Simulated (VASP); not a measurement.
# SrMg3 under changes of volume

One of the cells (29.601 Å³/atom); the others are scaled copies at fixed shape and fractional positions:

```
Sr Mg
1.0
    -1.80091    5.54534    2.96404
     1.80091   -5.54534    2.96404
     1.80091    5.54534   -2.96404
Sr Mg
1 3
Direct
  0.34591 0.34591 0.00000
  0.23352 0.99240 0.24112
  0.75128 0.99240 0.75888
  0.83597 0.33597 0.50000
```

The cell comes from a database or a generator and needn't be the stable form of this composition.

* Program: VASP 6.6.1
* Functional: PBE
* Potentials or basis: VASP PAW PBE potentials, release 64 (Sr_sv, Mg)
* Cutoff: 520 eV
* k mesh: 9 × 9 × 9
* Occupations: fermi-dirac, width 0.05 eV
* Spin: no spin polarisation

| volume (Å³/atom) | energy over the lowest point (meV/atom) | pressure (GPa) | largest force (eV/Å) |
| --- | --- | --- | --- |
| 28.393 | ? | ? | ? |
| 28.997 | 2.97 | 1.0 | 0.162 |
| 29.601 | 0.10 | 0.5 | 0.152 |
| 30.809 | 0.00 | -0.4 | 0.134 |
| 31.413 | 2.42 | -0.8 | 0.126 |

Task: What does the run at 28.393 Å³/atom give?

Result: Energy over the lowest point 7.97 meV/atom; pressure 1.6 GPa; largest force 0.172 eV/Å.

Worked out: A Birch-Murnaghan fit of order 2 (a polynomial in V^(-2/3)) to the other rows has its minimum at 30.21 Å³/atom with B0 = V·E''(V) = 23 GPa at fixed shape and positions, which overstates the stiffness. It gives 7.99 meV/atom at 28.393 Å³/atom, against the run's 7.97, and -dE/dV = 1.6 GPa, against 1.6.

Energies are extrapolated to zero smearing.

Timing: 5 timed runs behind this (PBE equation of state; inputs of 4 atoms) needed 6.6 to 8.2 min of wall time each (median 7.8 min), on one MPI rank of AMD EPYC 7R43 (Zen 3). Launch command: `mpirun -np 1 vasp_std > vasp.out`. The hosts were shared with other jobs, which can slow a run.
